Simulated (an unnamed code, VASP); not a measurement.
## Ga2O3 (amorphous Ga2O3): VASP beside the unnamed code

Aim: how closely do two programs agree when they are given the same cell, functional and k mesh? The cell is taken from a series of runs on this material, whose earlier steps may have relaxed, scaled, displaced or heated it; both programs get it as it stands.

Main program and level: unnamed code; plane waves, with VASP 6.6.1 beside it; PBE.

### 1. Set-up

The cell holds 220 atoms: 88 Ga and 132 O. Cell: a = 12.981 Å, b = 12.981 Å, c = 12.981 Å, α = 90.0°, β = 90.0°, γ = 90.0°. As first built, before any earlier steps moved the atoms or strained the cell (in the runner's words): 220 atoms (88 Fe, 132 O) placed at random at 4.44 g/cm^3, melted at 5000 K for 10 ps at fixed volume with the Morse and Coulomb pair potential with partial charges (Pedone, Malavasi, Menziani, Cormack and Segre, J. Phys. Chem. B 110, 11780 (2006)). Quenched from 5000 K to 300 K at 100 K/ps and fixed volume, held 10 ps at zero pressure, then minimised at fixed cell. Then Fe was replaced by Ga and the cell scaled by 1.003 (the potential has no terms for the new elements, so the cell is a start for a DFT relaxation).

### 2. The unnamed code: single point, PBE

The unnamed code runs on its default PAW (the set named soft_2) files.

With cell and atoms fixed, the geometry can't cause a difference; cores, projectors, grids and the points listed under the comparison can.

Contents of input.yaml:

```yaml
crystal:
  lattice:
    - [12.98095, 0.0, 0.0]
    - [0.0, 12.98095, 0.0]
    - [0.0, 0.0, 12.98095]
  atoms:
    - { symbol: Ga, position: [0.96691, 0.05488, 0.56172] }
    - { symbol: Ga, position: [0.22859, 0.74636, 0.36008] }
    - { symbol: Ga, position: [0.07079, 0.86795, 0.47039] }
    - { symbol: Ga, position: [0.15169, 0.44236, 0.67535] }
    - { symbol: Ga, position: [0.13256, 0.31463, 0.32199] }
    - { symbol: Ga, position: [0.73787, 0.38516, 0.29952] }
    - { symbol: Ga, position: [0.96005, 0.75305, 0.29012] }
    - { symbol: Ga, position: [0.93131, 0.10294, 0.81609] }
    - { symbol: Ga, position: [0.54308, 0.81063, 0.6961] }
    - { symbol: Ga, position: [0.63103, 0.58447, 0.82367] }
    - { symbol: Ga, position: [0.43218, 0.01799, 0.71652] }
    - { symbol: Ga, position: [0.77286, 0.88546, 0.18829] }
    - { symbol: Ga, position: [0.9089, 0.32159, 0.7056] }
    - { symbol: Ga, position: [0.93709, 0.04823, 0.14224] }
    - { symbol: Ga, position: [0.82661, 0.9352, 0.66687] }
    - { symbol: Ga, position: [0.56923, 0.10728, 0.97721] }
    - { symbol: Ga, position: [0.67614, 0.99149, 0.51085] }
    - { symbol: Ga, position: [0.75759, 0.79269, 0.4061] }
    - { symbol: Ga, position: [0.11323, 0.23331, 0.6845] }
    - { symbol: Ga, position: [0.21881, 0.49616, 0.3433] }
    - { symbol: Ga, position: [0.72278, 0.73907, 0.62336] }
    - { symbol: Ga, position: [0.11052, 0.65602, 0.6554] }
    - { symbol: Ga, position: [0.66183, 0.7446, 0.03895] }
    - { symbol: Ga, position: [0.43402, 0.44943, 0.70189] }
    - { symbol: Ga, position: [0.50139, 0.34914, 0.22033] }
    - { symbol: Ga, position: [0.29718, 0.59363, 0.5415] }
    - { symbol: Ga, position: [0.00496, 0.86335, 0.78869] }
    - { symbol: Ga, position: [0.34763, 0.10003, 0.93573] }
    - { symbol: Ga, position: [0.31934, 0.25558, 0.76157] }
    - { symbol: Ga, position: [0.08199, 0.61956, 0.07313] }
[... 184 atom lines left out ...]
    - { symbol: O, position: [0.9888, 0.52752, 0.96288] }
    - { symbol: O, position: [0.24796, 0.69988, 0.64286] }
    - { symbol: O, position: [0.54941, 0.92036, 0.56529] }
    - { symbol: O, position: [0.56544, 0.38201, 0.08274] }
    - { symbol: O, position: [0.57294, 0.48266, 0.72172] }
    - { symbol: O, position: [0.77854, 0.83345, 0.03804] }
kpoints:
  mp_grid: { grid: [1, 1, 1] }
hamiltonian:
  xc: pbe
scf:
  occupations: { method: fermi_dirac, width: 0.05 }
output:
  forces: true
  eigenvalues: true
```

Launch:

```
$ dft run input.yaml --threads 8 --pin off --max-ram 31232MiB --backend cpu --events-out ev --progress --plain --runs-dir out
```

Numbers of over 12 decimals in the logs are rounded to 6 here.

Output:

```text
Engine: dft, aarch64-unknown-linux-gnu
Pseudopotentials: kind: paw
Pseudopotential: Ga, paw, valence charge 13, recommended cutoff 420 eV (normal), Ga.paw
Pseudopotential: O, paw, valence charge 6, recommended cutoff 420 eV (normal), O.paw
Functional definition: PBE
  parameter kappa = 0.804
  parameter beta = 0.066725
  exchange = pbe_x(kappa = kappa, mu = beta*pi^2/3)
  correlation = pbe_c(beta = beta)
Crystal: 220 atoms, lattice volume = 2187.356 Å³
Basis set: ecut = 420 eV, 42931 PW (Γ), exchange–correlation on 180×180×180 points (8 copies of the dense FFT grid, shifted against one another)
Bands: 1188, of which v1, the nominal top of the filled ones, is band 968 counted from 1 (967 counted from 0)
Symmetry: 1 space group operations
Space group: P1 (ITA 1), of the structure as read, at distance tolerance 1.3e-4 Å
k-points: 1
Non-local potential: Ga, projectors of the file, l = 0: 2, l = 1: 2, l = 2: 3, l = 3: 1
Non-local potential: O, projectors of the file, l = 0: 2, l = 1: 2, l = 2: 1
PAW form: soft (Blöchl's): semilocal exchange-correlation on the pseudo side does not see the compensation charge
PAW one-centre angular grid: Ga, 590 points (default); XC on 64 Gauss nodes
PAW one-centre angular grid: O, 110 points (default); XC on 64 Gauss nodes
Initial density: superposition of atomic densities (neutral atoms: chi_scale 0, normalization atom), corrected by the library's trained network
Initial wavefunctions: pseudopotential atomic-orbital guess
Functional: x = pbe(κ = 0.804, μ = 0.219515), c = pbe(β = 0.066725)
SCF iter   1: F=—  HF=-407825.219654 eV  |F-HF|=—  |Δ(HF+E_count)|=         —  Δρ=2.88e-3  dr2=2.32e-1  ethr=1.77e-3  ⟨swp⟩=5.0  Hψ=3804  notcnv=0  defer=212
preconditioner: auto → Resta (q_TF=auto, 2.673 Å⁻¹)  ε∞=5.0  [insulator: Δε(μ)=1.000 eV  Ē_g=17.487 eV  σ=0.050 eV  W_gap=1.00  n_scr=738 (ndim 8)  ℏωp=34.9 eV  f_vac=0.024  D(μ)=0.00/eV (n_scr^D=0)  ε∞_Penn≈5.0]
SCF iter   2: F=—  HF=-407825.176539 eV  |F-HF|=—  |Δ(HF+E_count)|=   4.31e-2  Δρ=1.52e-3  dr2=4.79e-2  ethr=1.20e-5  ⟨swp⟩=2.0  Hψ=2335  notcnv=0  defer=212
SCF iter   3: F=—  HF=-407825.176886 eV  |F-HF|=—  |Δ(HF+E_count)|=   3.47e-4  Δρ=6.42e-4  dr2=1.43e-2  ethr=2.48e-6  ⟨swp⟩=2.0  Hψ=1813  notcnv=0  defer=146
automatic band count: iteration 3 solves 1122 bands in place of 1188: the levels show a gap, and the empty bands left out lie too high to hold charge; the band table lists the bands solved (type scf.n_extra_bands for more)
SCF iter   4: F=—  HF=-407825.175732 eV  |F-HF|=—  |Δ(HF+E_count)|=   1.15e-3  Δρ=2.04e-4  dr2=8.21e-4  ethr=7.41e-7  ⟨swp⟩=2.0  Hψ=1814  notcnv=0  defer=146
SCF iter   5: F=—  HF=-407825.175720 eV  |F-HF|=—  |Δ(HF+E_count)|=   1.24e-5  Δρ=1.11e-4  dr2=2.39e-4  ethr=4.24e-8  ⟨swp⟩=2.0  Hψ=1920  notcnv=0  defer=146
SCF iter   6: F=—  HF=-407825.175750 eV  |F-HF|=—  |Δ(HF+E_count)|=   3.04e-5  Δρ=3.03e-5  dr2=1.81e-5  ethr=1.24e-8  ⟨swp⟩=2.0  Hψ=1928  notcnv=0  defer=146
SCF iter   7: F=—  HF=-407825.177073 eV  |F-HF|=—  |Δ(HF+E_count)|=   1.32e-3  Δρ=1.73e-5  dr2=5.74e-6  ethr=9.34e-10  ⟨swp⟩=2.0  Hψ=2090  notcnv=0  defer=146
SCF iter   8: F=—  HF=-407825.177074 eV  |F-HF|=—  |Δ(HF+E_count)|=   1.40e-6  Δρ=4.81e-6  dr2=5.87e-7  ethr=2.96e-10  ⟨swp⟩=2.0  Hψ=1880  notcnv=0  defer=146
SCF iter   9: F=—  HF=-407825.177075 eV  |F-HF|=—  |Δ(HF+E_count)|=   4.80e-7  Δρ=3.39e-6  dr2=2.31e-7  ethr=5.17e-12  ⟨swp⟩=11.0  Hψ=5058  notcnv=0
SCF iter  10: F=-407825.177075 eV  HF=-407825.177075 eV  |F-HF|=1.79e-8  |Δ(HF+E_count)|=   1.92e-8  Δρ=1.11e-6  dr2=2.90e-8  ethr=5.17e-12  ⟨swp⟩=4.0  Hψ=3063  notcnv=0
SCF 1 converged in 10 iterations: F = -407825.177075 eV  dr2 = 2.90e-8
  greatest PAW one-centre occupation: 0.998 electrons in one spin orbital (limit 2), on the Ga atom at site 74 (counted from 0), in its partial waves of l = 2
SCF converged after 10 iterations
Free energy (F): -407825.177075 eV
Harris-Foulkes:  -407825.177075 eV  (|F-HF|=1.79e-8)
Internal energy: -407825.176945 eV  (E = F + TS)
E sigma→0 (E₀):  -407825.177010 eV
Entropy (-TS):   -0.000129 eV (-0.001 meV/atom)
Fermi energy:    10.325047 eV
--- Per-component energies (eV) ---
  E_band       = -552.091730
  E_kinetic    = 33462.688070
  E_local      = -192681.118462  (includes V_loc(G=0)·N_el)
  E_nonlocal   = 44485.127779
  E_hartree    = 86988.701196
  E_xc         = -15677.880381
  E_vxc        = -17395.153435  (∫ρ·V_xc dr)
  E_paw        = -196771.821420  (= ΣΔE_a)
  E_vpaw       = -42401.348667  (= ΣTr[D̂ρ^β])
  E_aug_tail   = 0.313482  (compensation charges beyond the density's cutoff)
  E_ewald      = -167631.187210
  E_smearing   = -0.000129  (= −TS)
  E_closure    = -0.000000  (closes the sum)
  Σ components = -407825.177075   (vs F -407825.177075, Δ=0.00e0)
--- Forces (eV/Å), atoms counted from 1 ---
  atom   1  Ga    -0.45099065    -0.81811580     0.20095235
[...]
```

Wall time 1.9 min (8 threads of Arm Neoverse N1, shared host); peak memory 5.6 GiB.

### 3. VASP: single point, PBE

The same cell, functional, mesh and smearing now go to VASP, with its own data sets.

Lines of VASP's logs that name or quote its potential files are left out.

Contents of INCAR:

```
SYSTEM = Ga2O3
PREC = Accurate
ENCUT = 520
EDIFF = 1E-06
NELM = 120
ISMEAR = -1
SIGMA = 0.05
LREAL = Auto
ALGO = Normal
GGA = PE
NBANDS = 1122
LORBIT = 11
LWAVE = .FALSE.
LCHARG = .FALSE.
ISIF = 2
LASPH = .TRUE.
GGA_COMPAT = .FALSE.
EFERMI = MIDGAP
```

Contents of POSCAR:

```
Ga2O3
1.0
   12.9809500000      0.0000000000      0.0000000000
    0.0000000000     12.9809500000      0.0000000000
    0.0000000000      0.0000000000     12.9809500000
Ga O
88 132
Direct
    0.9669100000      0.0548800000      0.5617200000
    0.2285900000      0.7463600000      0.3600800000
    0.0707900000      0.8679500000      0.4703900000
    0.1516900000      0.4423600000      0.6753500000
    0.1325600000      0.3146300000      0.3219900000
    0.7378700000      0.3851600000      0.2995200000
    0.9600500000      0.7530500000      0.2901200000
    0.9313100000      0.1029400000      0.8160900000
    0.5430800000      0.8106300000      0.6961000000
    0.6310300000      0.5844700000      0.8236700000
    0.4321800000      0.0179900000      0.7165200000
    0.7728600000      0.8854600000      0.1882900000
    0.9089000000      0.3215900000      0.7056000000
    0.9370900000      0.0482300000      0.1422400000
    0.8266100000      0.9352000000      0.6668700000
    0.5692300000      0.1072800000      0.9772100000
    0.6761400000      0.9914900000      0.5108500000
    0.7575900000      0.7926900000      0.4061000000
    0.1132300000      0.2333100000      0.6845000000
    0.2188100000      0.4961600000      0.3433000000
    0.7227800000      0.7390700000      0.6233600000
    0.1105200000      0.6560200000      0.6554000000
    0.6618300000      0.7446000000      0.0389500000
    0.4340200000      0.4494300000      0.7018900000
    0.5013900000      0.3491400000      0.2203300000
    0.2971800000      0.5936300000      0.5415000000
    0.0049600000      0.8633500000      0.7886900000
    0.3476300000      0.1000300000      0.9357300000
    0.3193400000      0.2555800000      0.7615700000
    0.0819900000      0.6195600000      0.0731300000
[... 184 atom lines left out ...]
    0.9888000000      0.5275200000      0.9628800000
    0.2479600000      0.6998800000      0.6428600000
    0.5494100000      0.9203600000      0.5652900000
    0.5654400000      0.3820100000      0.0827400000
    0.5729400000      0.4826600000      0.7217200000
    0.7785400000      0.8334500000      0.0380400000
```

Contents of KPOINTS:

```
Automatic mesh
0
Gamma
1 1 1
0 0 0
```

Potentials, in the order of the species: Ga_d and O (PBE family, release 64).

Launch:

```
$ export OMP_NUM_THREADS=3
$ mpirun -np 1 vasp_gam
```

Output:

```text
[banner, memory and clock lines left out]
running    1 mpi-ranks, on    1 nodes
[...]
Offloading initialized ...    1 GPUs detected
[...]
LDA part: xc-table for (Slater+PW92), standard interpolation
 POSCAR, INCAR and KPOINTS ok, starting setup
[...]
entering main loop
       N       E                     dE             d eps       ncg     rms          rms(c)
DAV:   1     0.593972055147E+05    0.59397E+05   -0.63719E+05  2244   0.376E+03
DAV:   2     0.137796051022E+05   -0.45618E+05   -0.43652E+05  2244   0.108E+03
DAV:   3     0.760315330173E+03   -0.13019E+05   -0.12301E+05  2772   0.400E+02
DAV:   4    -0.121806479237E+04   -0.19784E+04   -0.19194E+04  2424   0.160E+02
[...]
DAV:  20    -0.125558878040E+04   -0.50116E-05   -0.69052E-05  2656   0.281E-02    0.575E-03
DAV:  21    -0.125558878285E+04   -0.24444E-05   -0.40583E-05  2384   0.137E-02    0.407E-03
DAV:  22    -0.125558878266E+04    0.18184E-06   -0.85112E-06  1792   0.124E-02
   1 F= -.12555888E+04 E0= -.12555887E+04  d E =-.154517E-03
```

OUTCAR, selected parts (step 3):

```text
  FREE ENERGIE OF THE ION-ELECTRON SYSTEM (eV)
  ---------------------------------------------------
  free  energy   TOTEN  =     -1255.5887826635 eV

  energy  without entropy=    -1255.5886281466  energy(sigma->0) =    -1255.58870541

[... 2 further parts left out ...]
[key lines of the parts left out:]
E-fermi :   5.7769
```

The run ends at a pressure of 7.23 GPa, with forces up to 1.4 eV/Å.

### 4. Comparison

Known differences besides the potentials themselves: the cutoff is 420 eV in the unnamed code and 520 eV in VASP (PREC = Accurate, projectors in real space). Total energies have different zeros and are not compared.

The two programs side by side:

| quantity | unnamed code | VASP | difference |
| --- | --- | --- | --- |
| gap on the k mesh (eV) | 0.973 | 0.953 | +0.019 |

Forces on 10 of the 220 atoms, those with the largest forces and the largest differences (eV/Å; atoms numbered as in POSCAR):

| atom | unnamed code x, y, z | VASP x, y, z |
| --- | --- | --- |
| Ga1 | -0.451, -0.818, 0.201 | -0.406, -0.760, 0.209 |
| Ga11 | -0.671, 1.020, 0.250 | -0.670, 1.010, 0.244 |
| Ga22 | -0.386, -0.519, 0.318 | -0.395, -0.461, 0.374 |
| Ga25 | -0.073, 0.022, 1.159 | -0.061, 0.021, 1.134 |
| Ga88 | 1.053, 0.024, 0.717 | 1.054, 0.040, 0.718 |
| O115 | 0.309, -0.495, -0.957 | 0.314, -0.491, -0.949 |
| O127 | -0.305, -0.231, 0.019 | -0.301, -0.182, -0.030 |
| O153 | 0.878, -0.757, -0.066 | 0.847, -0.730, -0.064 |
| O165 | 0.525, -0.176, -1.289 | 0.522, -0.179, -1.266 |
| O186 | -0.079, 0.076, 1.111 | -0.066, 0.091, 1.079 |

The forces differ by 18 meV/Å r.m.s., which is 4.8 % of the r.m.s. force of 0.368 eV/Å (both taken over all components). A gap on the mesh is an upper bound, since the band edges may lie between its points.

### 5. What came out

* r.m.s. force difference (single point, PBE): 4.8 % of the r.m.s. force

In words: The r.m.s. force difference is 4.8 % of the r.m.s. force (single point, PBE), beyond the 3 % picked in this series as the mark of a large difference. What causes the difference of the single point, PBE pair stays open here. How closely two codes agree says nothing of how well the functional describes the real material.

[Lines on the potential files, build, host, timing and source positions are cut from VASP's logs without a mark.]

[Logs are printed without paths, hosts, clocks, repeated set-up lines and the standing remarks that a program may print on its own settings, such as how far it seeks lower states.]

[Hosts, paths, dates, database ids (printed as entryN), source tags and the programs' standing remarks are cut or masked in the printed files.]

[VASP runs that did not converge can be left out without a line of their own.]
